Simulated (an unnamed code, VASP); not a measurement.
# CdS (Greenockite): VASP beside the unnamed code, part 2 of 2

Wanted: the spread between two codes on one cell, functional and k mesh. Of the first pair: The structure shown is the start of the unnamed-code relaxation below; VASP solves that cell, so the two are compared at the walk's first step.

VASP 6.6.1 and the unnamed code.

So far: Starting point; the unnamed code: relaxation, HSE06.

### 3. VASP: single point, HSE06, start cell, pair 1

Level of this step: HSE06; plane waves and PAW (Cd, S) (VASP).

The same cell, functional and mesh now go to VASP, with its own data sets.

Lines of VASP's logs that name or quote its potential files are left out.

The run reads the wave functions of an earlier VASP run, which isn't shown here.

File INCAR:

```
SYSTEM = CdS
PREC = Accurate
ENCUT = 400
EDIFF = 1E-06
NELM = 100
ISMEAR = 0
SIGMA = 0.01
LREAL = .FALSE.
ALGO = Normal
LHFCALC = .TRUE.
AEXX = 0.25
GGA = PE
HFSCREEN = 0.208
LASPH = .TRUE.
NBANDS = 24
PRECFOCK = Fast
LORBIT = 11
LWAVE = .FALSE.
LCHARG = .FALSE.
KPAR = 16
ISIF = 2
```

File POSCAR:

```
CdS
1.0
    4.1969240000      0.0000000000      0.0000000000
   -2.0984620000      3.6346420000      0.0000000000
    0.0000000000      0.0000000000      6.8293380000
Cd S
2 2
Direct
    0.3333333792      0.6666667584      0.9992059260
    0.6666666208      0.3333332416      0.4992059260
    0.3333333792      0.6666667584      0.3757941106
    0.6666666208      0.3333332416      0.8757941106
```

File KPOINTS:

```
Automatic mesh
0
Gamma
6 6 4
0 0 0
```

PAW data sets: Cd and S (PBE family, release 64).

Run with:

```bash
$ mpirun -np 16 vasp_std
```

Numbers of over 12 decimals in the logs are rounded to 6 here.

What it wrote:

```text
[banner, memory and clock lines left out]
running   16 mpi-ranks, on    1 nodes
 distrk:  each k-point on    1 cores,   16 groups
 distr:  one band on    1 cores,    1 groups

 POSCAR found type information on POSCAR CdS
 POSCAR found :  2 types and       4 ions
|                                                                             |
|           W    W    AA    RRRRR   N    N  II  N    N   GGGG   !!!           |
|           W    W   A  A   R    R  NN   N  II  NN   N  G    G  !!!           |
|           W    W  A    A  R    R  N N  N  II  N N  N  G       !!!           |
|           W WW W  AAAAAA  RRRRR   N  N N  II  N  N N  G  GGG   !            |
|           WW  WW  A    A  R   R   N   NN  II  N   NN  G    G                |
|           W    W  A    A  R    R  N    N  II  N    N   GGGG   !!!           |
|                                                                             |
|     For optimal performance we recommend to set                             |
|       NCORE = 2 up to number-of-cores-per-socket                            |
|     NCORE specifies how many cores store one orbital (NPAR=cpu/NCORE).      |
|     This setting can greatly improve the performance of VASP for DFT.       |
|     The default, NCORE=1 might be grossly inefficient on modern             |
|     multi-core architectures or massively parallel machines. Do your        |
|     Unfortunately you need to use the default for GW and RPA                |
|     calculations (for HF NCORE is supported but not extensively tested      |
|     yet).                                                                   |
|                                                                             |

 LDA part: xc-table for (Slater+PW92), standard interpolation
 found WAVECAR, reading the header
 POSCAR, INCAR and KPOINTS ok, starting setup
 FFT: planning ... GRIDC
 FFT: planning ... GRID_SOFT
 FFT: planning ... GRID
 reading WAVECAR
 the WAVECAR file was read successfully
 initial charge from wavefunction
 entering main loop
       N       E                     dE             d eps       ncg     rms          rms(c)
DAV:   1    -0.152359652828E+02   -0.15236E+02   -0.81474E-01  1008   0.729E+00    0.235E+00
DAV:   2    -0.152433704842E+02   -0.74052E-02   -0.82028E-02  1152   0.311E+00    0.134E+00
DAV:   3    -0.152412843087E+02    0.20862E-02   -0.72465E-03  1200   0.865E-01    0.853E-01
DAV:   4    -0.152409083878E+02    0.37592E-03   -0.92295E-04  1176   0.246E-01    0.520E-01
DAV:   5    -0.152408302813E+02    0.78106E-04   -0.13886E-04  1136   0.772E-02    0.311E-01
DAV:   6    -0.152408030148E+02    0.27267E-04   -0.17105E-05  1136   0.314E-02    0.181E-01
DAV:   7    -0.152407914476E+02    0.11567E-04   -0.48231E-06  1144   0.167E-02    0.103E-01
DAV:   8    -0.152407875315E+02    0.39162E-05   -0.22424E-06  1080   0.105E-02    0.597E-02
DAV:   9    -0.152407862508E+02    0.12807E-05   -0.78660E-07   760   0.645E-03    0.352E-02
DAV:  10    -0.152407857996E+02    0.45113E-06   -0.35539E-07   688   0.446E-03
   1 F= -.15240786E+02 E0= -.15240786E+02  d E =-.141859E-52
```

OUTCAR, selected parts (step 3):

```text
ion  position               nearest neighbor table
   1  0.333  0.667  0.999-   4 2.57   4 2.57   4 2.57   3 2.57
   2  0.667  0.333  0.499-   3 2.57   3 2.57   3 2.57   4 2.57
   3  0.333  0.667  0.376-   2 2.57   2 2.57   2 2.57   1 2.57
   4  0.667  0.333  0.876-   1 2.57   1 2.57   1 2.57   2 2.57

  LATTYP: Found a hexagonal cell.
 ALAT       =     4.1969240000
 C/A-ratio  =     1.6272246054

 Subroutine GETGRP returns: Found 12 space group operations
 (whereof  6 operations were pure point group operations)

The static configuration has the point symmetry C_3v.
 The point group associated with its full space group is C_6v.

 Found     21 irreducible k-points:

   k-points           NKPTS =     21   k-points in BZ     NKDIM =    144   number of bands    NBANDS=     24

   dimension x,y,z NGX =    28 NGY =   28 NGZ =   48
   dimension x,y,z NGXF=    56 NGYF=   56 NGZF=   96

   ENCUT  =  400.0 eV  29.40 Ry    5.42 a.u.   6.84  6.84 11.14*2*pi/ulx,y,z

   NELECT =      36.0000    total number of electrons

 k-points in reciprocal lattice and weights: Automatic mesh
   0.00000000  0.00000000  0.00000000       0.007
   0.16666667  0.00000000  0.00000000       0.042
   0.33333333  0.00000000  0.00000000       0.042
   0.50000000  0.00000000  0.00000000       0.021
   0.16666667  0.16666667  0.00000000       0.042
   0.33333333  0.16666667  0.00000000       0.083
   0.33333333  0.33333333  0.00000000       0.014
   0.00000000  0.00000000  0.25000000       0.014
   0.16666667  0.00000000  0.25000000       0.083
[...]
0.33333333  0.16666667  0.50000000       0.083
   0.33333333  0.33333333  0.50000000       0.014

  exchange ACFDT corr.  =         0.00000000  see jH, gK, PRB 81, 115126

 average (electrostatic) potential at core
       1 -33.1521       2 -33.1521       3 -85.8416       4 -85.8416

 E-fermi :   0.3730

 k-point     1 :       0.0000    0.0000    0.0000
  band No.  band energies     occupation
    ...
     14      -0.4811      2.00000
     15      -0.4811      2.00000
     16       0.2303      2.00000
     17       0.2670      2.00000
     18       0.2670      2.00000
     19       2.3866      0.00000
     20       4.0765      0.00000
     21       7.8909      0.00000
     22       7.8909      0.00000
     23       8.2071      0.00000
    ...

 k-point     2 :       0.1667    0.0000    0.0000
  band No.  band energies     occupation
    ...
     14      -1.4337      2.00000
     15      -0.8934      2.00000
     16      -0.7927      2.00000
     17       0.0327      2.00000
     18       0.0796      2.00000
     19       3.4932      0.00000
     20       4.9537      0.00000
     21       7.1370      0.00000
     22       8.2028      0.00000
     23       8.2768      0.00000
    ...

 k-point     3 :       0.3333    0.0000    0.0000
  band No.  band energies     occupation
    ...
     14      -2.6991      2.00000
     15      -2.2811      2.00000
     16      -1.3357      2.00000
     17      -0.5296      2.00000
     18      -0.2957      2.00000
     19       4.6838      0.00000
     20       5.3174      0.00000
     21       6.6808      0.00000
     22       7.5621      0.00000
     23       8.5091      0.00000
    ...

  Total       -0.8810290     -0.8810286     -0.9277001      0.0000000      0.0000000      0.0000000
  in kB      -13.5496919    -13.5496860    -14.2674663      0.0000000      0.0000000      0.0000000
  external PRESSURE =     -13.7889481 kB  Pullay stress =       0.0000000 kB

  energy-cutoff  :      400.00
  volume of cell :      104.18
      direct lattice vectors                 reciprocal lattice vectors
     4.196924000  0.000000000  0.000000000     0.238269742  0.137565130  0.000000000
    -2.098462000  3.634642000  0.000000000     0.000000000  0.275130260  0.000000000
     0.000000000  0.000000000  6.829338000     0.000000000  0.000000000  0.146427077

 POSITION                                       TOTAL-FORCE (eV/Angst)
 -----------------------------------------------------------------------------------
      0.00000      2.42310      6.82392         0.000000      0.000000     -0.002294
      2.09846      1.21155      3.40925        -0.000000      0.000000     -0.002294
      0.00000      2.42310      2.56642        -0.000000      0.000000      0.002294
      2.09846      1.21155      5.98109         0.000000      0.000000      0.002294
 -----------------------------------------------------------------------------------
    total drift:                               -0.000001     -0.000000     -0.000872

  FREE ENERGIE OF THE ION-ELECTRON SYSTEM (eV)
  ---------------------------------------------------
  free  energy   TOTEN  =       -15.2407857996 eV

  energy  without entropy=      -15.2407857996  energy(sigma->0) =      -15.24078580

 total charge
# of ion       s       p       d       tot
------------------------------------------
    1        0.389   0.295   9.603  10.287
    2        0.389   0.295   9.603  10.287
    3        1.314   2.412   0.000   3.726
    4        1.314   2.412   0.000   3.726
--------------------------------------------------
tot          3.405   5.414  19.206  28.025

[... 3 further parts left out ...]
```

The run ends at a pressure of -1.38 GPa, with forces up to 0.0023 eV/Å.

### 4. Differences

Known differences besides the potentials themselves: exact exchange at q = 0 is treated differently, which shows on coarse meshes; VASP keeps PBE cores, the unnamed code makes them for the functional; fixed occupations in the unnamed code, narrow Gaussian smearing in VASP; the data sets hold 52 valence electrons in the unnamed code (on its PAW soft_1 files) and 36 in VASP; the cutoff is 420 eV in the unnamed code and 400 eV in VASP; VASP takes a coarser grid for exact exchange (PRECFOCK = Fast). Total energies have different zeros and are not compared.

The forces differ by 0.39 meV/Å r.m.s.; no other quantity is compared for this pair.

### 5. The unnamed code: relaxation, HSE06

This run makes the geometry at which the two programs are then compared. The cell compared in this pair holds 102.04 Å³, against 104.18 Å³ for the pair before.

The structure compared here is the end of the unnamed-code relaxation.

This is the run of step 2 again, met here at its other cell.

### 6. VASP: single point, HSE06, relaxed cell, pair 2

The same cell, functional and mesh now go to VASP, with its own data sets.

The run reads the wave functions of an earlier VASP run, which isn't shown here.

INCAR is that of step 3.

File POSCAR:

```
CdS
1.0
    4.1705027061      0.0000000000      0.0000000000
   -2.0852513531      3.6117612901      0.0000000000
    0.0000000000      0.0000000000      6.7741846126
Cd S
2 2
Direct
    0.3333333333      0.6666666667      0.9989819561
    0.6666666667      0.3333333333      0.4989819561
    0.3333333333      0.6666666667      0.3760180439
    0.6666666667      0.3333333333      0.8760180439
```

KPOINTS is that of step 3.

Run with:

```bash
$ mpirun -np 16 vasp_std
```

What it wrote:

```text
[banner, memory and clock lines left out]
running   16 mpi-ranks, on    1 nodes
[...]
[... a notice as in an earlier step ...]

 LDA part: xc-table for (Slater+PW92), standard interpolation
 found WAVECAR, reading the header
 POSCAR, INCAR and KPOINTS ok, starting setup
[...]
reading WAVECAR
 the WAVECAR file was read successfully
 initial charge from wavefunction
 entering main loop
       N       E                     dE             d eps       ncg     rms          rms(c)
DAV:   1    -0.152402080183E+02   -0.15240E+02   -0.80895E-01  1008   0.737E+00    0.237E+00
DAV:   2    -0.152473316661E+02   -0.71236E-02   -0.83835E-02  1168   0.318E+00    0.135E+00
DAV:   3    -0.152453588911E+02    0.19728E-02   -0.73166E-03  1208   0.880E-01    0.862E-01
DAV:   4    -0.152450081427E+02    0.35075E-03   -0.89325E-04  1184   0.243E-01    0.525E-01
[...]
DAV:   8    -0.152448921427E+02    0.36980E-05   -0.20019E-06  1056   0.101E-02    0.607E-02
DAV:   9    -0.152448909151E+02    0.12276E-05   -0.76554E-07   776   0.638E-03    0.357E-02
DAV:  10    -0.152448904907E+02    0.42443E-06   -0.31728E-07   704   0.425E-03
   1 F= -.15244890E+02 E0= -.15244890E+02  d E =-.760458E-12
```

Parts of OUTCAR (step 6):

```text
  Total       -0.1218327     -0.1218327     -0.1207997      0.0000000      0.0000000      0.0000000
  in kB       -1.9129786     -1.9129786     -1.8967587      0.0000000      0.0000000      0.0000000
  external PRESSURE =      -1.9075719 kB  Pullay stress =       0.0000000 kB

 POSITION                                       TOTAL-FORCE (eV/Angst)
 -----------------------------------------------------------------------------------
     -0.00000      2.40784      6.76729        -0.000000      0.000000      0.000799
      2.08525      1.20392      3.38020         0.000000     -0.000000      0.000799
     -0.00000      2.40784      2.54722        -0.000000     -0.000000     -0.000799
      2.08525      1.20392      5.93431         0.000000      0.000000     -0.000799
 -----------------------------------------------------------------------------------
    total drift:                               -0.000006     -0.000006     -0.000220

  FREE ENERGIE OF THE ION-ELECTRON SYSTEM (eV)
  ---------------------------------------------------
  free  energy   TOTEN  =       -15.2448904907 eV

  energy  without entropy=      -15.2448904907  energy(sigma->0) =      -15.24489049

[... 1 part as in an earlier step ...]

[... 2 further parts left out ...]
[key lines of the parts left out:]
E-fermi :   0.4726
```

The run ends at a pressure of -0.19 GPa, with forces up to 8.0e-4 eV/Å.

### 7. Side by side

What differs besides the data sets and the points named for the pairs above, as far as they apply: the data sets hold 52 valence electrons in the unnamed code (on its PAW soft_1 files) and 36 in VASP; the unnamed code's pressure holds a Pulay correction, VASP's none. Total energies have different zeros and are not compared.

Both answers:

```
              quantity  unnamed  VASP  difference
        pressure (GPa)    0.00  -0.19       +0.19
gap on the k mesh (eV)   2.179  2.180      -0.001
```

A gap on the mesh is an upper bound, since the band edges may lie between its points.

### 8. Results

```json
{"r.m.s. force difference (single point, HSE06, start cell, pair 1)": "0.39 meV/Å", "difference in gap on the k mesh (single point, HSE06, relaxed cell, pair 2)": "-9.1e-4 eV"}
```

**Reading.** The r.m.s. force difference is 0.39 meV/Å (single point, HSE06, start cell, pair 1), within the 12 meV/Å picked in this series as the mark of a large difference. The data sets hold unlike numbers of valence electrons (52 in the unnamed code and 36 in VASP), so part of the differences may come from the potentials. How closely two codes agree says nothing of how well the functional describes the real material.

[Lines on the potential files, build, host, timing and source positions are cut from VASP's logs without a mark.]

[Logs are printed without paths, hosts, clocks, repeated set-up lines and the standing remarks that a program may print on its own settings, such as how far it seeks lower states.]

[Hosts, paths, dates, database ids (printed as entryN), source tags and the programs' standing remarks are cut or masked in the printed files.]

[VASP runs that did not converge can be left out without a line of their own.]
